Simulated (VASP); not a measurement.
# Li8Nb8CuO24 (a cell with a defect) in VASP: notebook

Runs on Li8Nb8CuO24 (a cell with a defect). Level: PBE. Tasks: single point.

All numbers are computed with VASP 6.6.1; they aren't measurements. Logs are shortened: lines on timing, memory, paths and dates and some standing lists are left out, and cuts for length are marked.

## Step 1: The cell of the first run

The cell holds a defect, 41 atoms: a = 5.550 Å, b = 11.101 Å, c = 11.101 Å, α = 55.75°, β = 55.75°, γ = 55.75°.

## Step 2: Single point, PBE, collinear spin

Input file INCAR:

```
ALGO = Normal ; EDIFF = 1E-6
ENCUT = 520 ; GGA = PE
ISIF = 2 ; ISMEAR = -1
ISPIN = 2 ; LASPH = True
LCHARG = False ; LMAXMIX = 4
LORBIT = 11 ; LREAL = Auto
LWAVE = False ; MAGMOM = 0 0 0 0 0 0 0 0 0.05 0.04 0.08 0.04 0.07 0.05 0.04 0.13 0 0 0 0 0 0 0 0 0 0 -0.01 0 0 0 0.01 0 0 0 -0.01 0 -0.01 0 0 -0.01 0
NBANDS = 172 ; NELM = 150
NUPDOWN = 1.0 ; PREC = Accurate
SIGMA = 0.01
```

Input file KPOINTS:

```
Automatic mesh
0
Gamma
  1 1 1
  0.25 0.25 0.25
```

Input file POSCAR:

```
Li8Nb8CuO24
1.0
    2.5949501400      1.4981951600      4.6722232500
   -5.1899002700      2.9963903200      9.3444465000
    0.0000000000     -5.9927806400      9.3444465000
Li Nb O Cu
8 8 24 1
Direct
    0.7397213259      0.3675677487      0.3693925220
    0.1868798926      0.0740684760      0.1087524563
    0.7357312178      0.3616481491      0.8631477228
    0.2219068871      0.1159880299      0.6118200305
    0.7292073189      0.8618685142      0.3629657883
    0.2259617398      0.6093817383      0.1180007027
    0.7235247881      0.8644903595      0.8638560614
    0.2226502724      0.6141058960      0.6122916461
    0.9970240904      0.5072204986      0.5045356138
    0.5275835936      0.2506921236      0.2649607476
    0.9967299753      0.5176701765      1.0051983032
    0.4958619278      0.2543711652      0.7561772255
    1.0053259431      1.0021931880      0.5141248470
    0.4995797656      0.7510717701      0.2615507329
    1.0002669202      0.9997923880      0.9987507722
    0.5189038918      0.7482041127      0.7537278821
    0.2891656068      0.3255566088      0.4441711358
    0.6571715322      0.4495878992      0.1394643135
    0.9237650392      0.1444937627      0.3117572851
    0.4090952492      0.0711533469      0.3964357891
    0.7864954009      0.1935843269      0.0739688023
    0.1595444744      0.3947879245      0.1974094408
    0.2836034866      0.3342106432      0.9313949971
    0.6463587463      0.4483158824      0.6326779076
    0.8928650638      0.1409565279      0.8183156013
    0.3850594944      0.0721596118      0.8898431218
    0.7869184278      0.1945688803      0.5729972271
    0.1432370385      0.3900683766      0.6938425408
    0.2815265986      0.8283992491      0.4379136224
    0.6244515267      0.9569406575      0.1359038528
    0.8927805876      0.6443353315      0.3190810444
    0.3991054648      0.5705654497      0.3901362000
    0.7894887454      0.7001240373      0.0682232723
    0.1472426416      0.8818827098      0.1921231724
    0.2757117112      0.8221339374      0.9422167208
    0.6487677023      0.9483337991      0.6383136773
    0.8950232912      0.6466405211      0.8192772697
    0.4095745386      0.5693896515      0.8879596220
    0.7920630283      0.6965673478      0.5682361592
    0.1558547420      0.8851463507      0.6926482090
    1.3245814660      0.2023358458      0.1394442349
```

Potentials or basis: VASP PAW PBE potentials, release 64 (Li_sv, Nb_sv, O, Cu).

Launch:

```sh
> cat potpaw_PBE.64/Li_sv/POTCAR potpaw_PBE.64/Nb_sv/POTCAR potpaw_PBE.64/O/POTCAR potpaw_PBE.64/Cu/POTCAR > POTCAR
> mpirun -np 1 vasp_std > vasp.out
```

OUTCAR:

```text
EDIFF = 1E-6
   ENCUT = 520
   GGA = PE
   ISIF = 2
   ISMEAR = -1
   ISPIN = 2
   LASPH = True
   LORBIT = 11
   LREAL = Auto
   NELM = 150
   NUPDOWN = 1.0
   PREC = Accurate

 ion  position               nearest neighbor table
   1  0.740  0.368  0.369-  32 2.00  27 2.02  22 2.07
   2  0.187  0.074  0.109-  34 1.88  21 1.98  26 2.03  30 2.12  41 2.19  19 2.19  15 2.60
   3  0.736  0.362  0.863-  28 2.02  38 2.03  21 2.07
   4  0.222  0.116  0.612-  25 2.02  17 2.08  36 2.09  20 2.24  27 2.27
   5  0.729  0.862  0.363-  39 2.04  34 2.05  20 2.07
   6  0.226  0.609  0.118-  31 2.02  18 2.08  35 2.10  22 2.20
   7  0.724  0.864  0.864-  33 2.03  26 2.05  40 2.10  37 2.29
   8  0.223  0.614  0.612-  37 2.05  24 2.06  29 2.12  39 2.27
   9  0.997  0.507  0.505-  24 1.87  31 1.93  17 1.94  39 2.07  28 2.10  32 2.16
  10  0.528  0.251  0.265-  20 1.91  22 2.00  21 2.00  17 2.01  19 2.04  18 2.13  41 2.61
  11  0.997  0.518  0.005-  18 1.88  37 1.92  33 2.00  23 2.03  38 2.13  22 2.18  41 2.79
  12  0.496  0.254  0.756-  28 1.90  26 1.91  27 1.95  23 2.04  25 2.13  24 2.15
  13  0.005  0.002  0.514-  36 1.87  29 1.96  40 2.01  19 2.02  27 2.05  20 2.20
  14  0.500  0.751  0.262-  32 1.87  34 1.94  33 1.99  29 2.02  31 2.09  30 2.18
  15  0.000  1.000  0.999-  35 1.88  25 1.89  30 1.90  34 2.14  26 2.14  21 2.18   2 2.60
  16  0.519  0.748  0.754-  38 1.88  39 1.92  40 1.94  37 2.07  35 2.09  36 2.16
  17  0.289  0.326  0.444-   9 1.94  10 2.01   4 2.08
[... 8 lines left out ...]
  26  0.385  0.072  0.890-  12 1.91   2 2.03   7 2.05  15 2.14
  27  0.787  0.195  0.573-  12 1.95   1 2.02  13 2.05   4 2.27
  28  0.143  0.390  0.694-  12 1.90   3 2.02   9 2.10
  29  0.282  0.828  0.438-  13 1.96  14 2.02   8 2.12
  30  0.624  0.957  0.136-  15 1.90   2 2.12  14 2.18  41 2.27
  31  0.893  0.644  0.319-   9 1.93   6 2.02  14 2.09
  32  0.399  0.571  0.390-  14 1.87   1 2.00   9 2.16
  33  0.789  0.700  0.068-  14 1.99  11 2.00   7 2.03
  34  0.147  0.882  0.192-   2 1.88  14 1.94   5 2.05  15 2.14
  35  0.276  0.822  0.942-  15 1.88  16 2.09   6 2.10
  36  0.649  0.948  0.638-  13 1.87   4 2.09  16 2.16
  37  0.895  0.647  0.819-  11 1.92   8 2.05  16 2.07   7 2.29
  38  0.410  0.569  0.888-  16 1.88   3 2.03  11 2.13
  39  0.792  0.697  0.568-  16 1.92   5 2.04   9 2.07   8 2.27
  40  0.156  0.885  0.693-  16 1.94  13 2.01   7 2.10
  41  0.325  0.202  0.139-  23 1.98  19 2.11  22 2.12   2 2.19  21 2.19  30 2.27  10 2.61  11 2.79

  LATTYP: Found a base centered monoclinic cell.
 ALAT       =    15.1977748256
 B/A-ratio  =     0.6829815986
 C/A-ratio  =     0.3652177898
 COS(beta)  =    -0.0918250328

  Lattice vectors:

 A1 = (   7.7848504100,  -1.4981951600,  -4.6722232500)
 A2 = (   2.5949501400,   7.4909758000,  -4.6722232500)
 A3 = (   2.5949501400,   1.4981951600,   4.6722232500)

Analysis of symmetry for initial positions (statically):
=====================================================================
 Subroutine PRICEL returns:
 Original cell was already a primitive cell.
[... 237 lines left out ...]

 E-fermi :   5.9268     XC(G=0): -10.8686

 val. band max:        6.8817676302   @ k =   0.2500   0.2500   0.2500
 cond. band min:       7.1164684191   @ k =   0.2500   0.2500   0.2500
 fundamental gap:      0.2347007889
 Fermi energy:         7.0662742555

 spin component 1

 k-point     1 :       0.2500    0.2500    0.2500
  band No.  band energies     occupation
      1     -50.5417      1.00000
      2     -50.5373      1.00000
      3     -50.5190      1.00000
      4     -50.5141      1.00000
      5     -50.4901      1.00000
      6     -50.4811      1.00000
[... 145 lines left out ...]
    152       7.9759      0.00000
    153       8.0423      0.00000
 Fermi energy:         5.9267534886

 spin component 2

 k-point     1 :       0.2500    0.2500    0.2500
  band No.  band energies     occupation
      1     -50.4931      1.00000
      2     -50.4498      1.00000
      3     -50.4447      1.00000
      4     -50.4430      1.00000
      5     -50.4143      1.00000
      6     -50.3906      1.00000
[... 145 lines left out ...]
    152       8.0878      0.00000
    153       8.1691      0.00000
 [bands above 153 left out]

------------------------ aborting loop because EDIFF is reached ----------------------------------------

  FORCE on cell =-STRESS in cart. coord.  units (eV):
  Direction    XX          YY          ZZ          XY          YZ          ZX
  --------------------------------------------------------------------------------------
  -------------------------------------------------------------------------------------
  Total        1.6078675      4.6832696      8.3215551     -1.4000026      0.7006437     -0.6613278
  in kB        5.9091990     17.2118483     30.5831942     -5.1452585      2.5749902     -2.4304971
  external PRESSURE =      17.9014138 kB  Pullay stress =       0.0000000 kB

 VOLUME and BASIS-vectors are now :
 -----------------------------------------------------------------------------
  energy-cutoff  :      520.00
  volume of cell :      435.95
      direct lattice vectors                 reciprocal lattice vectors
     2.594950140  1.498195160  4.672223250     0.192681930  0.111244964  0.071343623
    -5.189900270  2.996390320  9.344446500    -0.096340965  0.055622482  0.035671811
     0.000000000 -5.992780640  9.344446500     0.000000000 -0.111244964  0.035671811

 POSITION                                       TOTAL-FORCE (eV/Angst)
 -----------------------------------------------------------------------------------
      0.01190     -0.00407     10.34263         0.000485      0.002315     -0.005585
      0.10054     -0.14981      2.58151        -0.006623      0.009486      0.020982
      0.03227     -2.98675     14.88254         0.002022     -0.001157     -0.005028
     -0.02613     -2.98650      7.83776         0.001905      0.002947     -0.003913
     -2.58076      1.49981     14.85242        -0.001463      0.000478     -0.003210
     -2.57627      1.45733      7.85273        -0.000443      0.001990     -0.003474
[... 33 lines left out ...]
     -4.18939     -1.26514     15.47181         0.008758      0.010323     -0.003704
     -0.20783      0.25690      4.71026         0.023651     -0.022925     -0.000505
 -----------------------------------------------------------------------------------
    total drift:                               -0.013292     -0.010573      0.006692

  FREE ENERGIE OF THE ION-ELECTRON SYSTEM (eV)
  ---------------------------------------------------
  free  energy   TOTEN  =      -320.5612184933 eV

  energy  without entropy=     -320.5612184895  energy(sigma->0) =     -320.56121849

 total charge

# of ion       s       p       d       tot
------------------------------------------
    1        2.014   0.046   0.000   2.060
    2        2.030   0.079   0.000   2.109
    3        2.014   0.046   0.000   2.060
    4        2.013   0.046   0.000   2.059
    5        2.013   0.046   0.000   2.059
    6        2.013   0.045   0.000   2.058
[... 33 lines left out ...]
   40        1.569   3.501   0.000   5.070
   41        0.306   0.332   9.353   9.991
--------------------------------------------------
tot         71.710 133.689  26.005 231.403

 magnetization (x)

# of ion       s       p       d       tot
------------------------------------------
    1        0.000   0.000   0.000   0.000
    2        0.000   0.000   0.000   0.000
    3       -0.000   0.000   0.000   0.000
    4       -0.000   0.000   0.000   0.000
    5        0.000   0.000   0.000   0.000
    6       -0.000   0.000   0.000   0.000
[... 33 lines left out ...]
   40       -0.000  -0.006   0.000  -0.007
   41        0.001   0.001  -0.000   0.001
--------------------------------------------------
tot          0.005  -0.048   0.853   0.810
```

OSZICAR:

```text
N       E                     dE             d eps       ncg     rms          rms(c)
DAV:   1     0.411836773621E+04    0.41184E+04   -0.14150E+05   688   0.180E+03
DAV:   2     0.220785835210E+03   -0.38976E+04   -0.37062E+04   760   0.673E+02
[... 10 lines left out ...]
DAV:  13    -0.320561038023E+03   -0.41035E-03   -0.48455E-03  1192   0.252E-01    0.917E-02
DAV:  14    -0.320561167401E+03   -0.12938E-03   -0.80870E-04  1032   0.105E-01    0.508E-02
DAV:  15    -0.320561204916E+03   -0.37515E-04   -0.16467E-04  1048   0.723E-02    0.259E-02
DAV:  16    -0.320561214238E+03   -0.93214E-05   -0.60710E-05  1048   0.516E-02    0.980E-03
DAV:  17    -0.320561217207E+03   -0.29695E-05   -0.15981E-05   968   0.126E-02    0.634E-03
DAV:  18    -0.320561218231E+03   -0.10239E-05   -0.19000E-06   448   0.597E-03    0.267E-03
DAV:  19    -0.320561218493E+03   -0.26198E-06   -0.83959E-07   416   0.523E-03
   1 F= -.32056122E+03 E0= -.32056122E+03  d E =-.378371E-08  mag=     1.0000
```

It took 11 min on 1 thread of AMD EPYC 7R43 (Zen 3), shared host; peak memory 0.87 GiB.

Results:

| Property | Result |
| --- | --- |
| Free energy | -320.5612 eV |
| Largest force | 0.047 eV/Å |
| Net moment | 1.00 μB per cell |
| Site moments | Li +0.00; Nb +0.11, +0.09, +0.10, +0.17, +0.13, +0.06, +0.12 (each value once); O -0.01, -0.00, +0.00 (each value once); Cu +0.00 μB |
| Valence electrons inside the program's atomic spheres | Li 2.06, 2.11 (each value once); Nb 10.42, 10.41, 10.40, 10.46 (each value once); O 5.07, 5.05, 5.04, 5.06, 5.08 (each value once); Cu 9.99 |

Forces in eV/Å, atoms in the order of the input:
```
Li   0.000  0.002 -0.006
Li  -0.007  0.009  0.021
Li   0.002 -0.001 -0.005
Li   0.002  0.003 -0.004
Li  -0.001  0.000 -0.003
Li   0.000  0.002 -0.003
Li   0.001  0.002 -0.004
Li  -0.001  0.001 -0.002
Nb   0.003  0.007  0.021
Nb  -0.011  0.001  0.030
Nb   0.002  0.013  0.020
Nb  -0.008  0.001  0.021
Nb   0.011  0.005  0.016
Nb  -0.002  0.014  0.027
Nb   0.009 -0.007  0.016
Nb  -0.006  0.006  0.023
O   -0.009  0.011 -0.008
O    0.012 -0.006 -0.012
O   -0.011 -0.025 -0.011
O   -0.008  0.000 -0.007
O    0.005 -0.006  0.002
O   -0.003  0.009  0.019
O   -0.017  0.038 -0.023
O    0.013 -0.004 -0.007
O   -0.012 -0.008 -0.007
O   -0.012  0.008 -0.004
O    0.003 -0.015 -0.004
O    0.008  0.012 -0.004
O   -0.008  0.009 -0.006
O    0.017 -0.002 -0.011
O   -0.007 -0.016 -0.005
O   -0.016 -0.007 -0.007
O    0.005 -0.017 -0.008
O    0.019 -0.002 -0.012
O   -0.002  0.011 -0.014
O    0.010 -0.004 -0.008
O   -0.007 -0.012 -0.009
O   -0.012 -0.002 -0.009
O    0.006 -0.016 -0.007
O    0.009  0.010 -0.004
Cu   0.024 -0.023 -0.001
```

Caveat: the k points lie up to 1.14 Å⁻¹ apart; the cutoff is under 1.25 times the usual one of these potentials, so pressure, stress and relaxed cells hold a basis-set (Pulay) error; the total moment is fixed, so each spin has its own Fermi level.

[end of part 1 of 2]
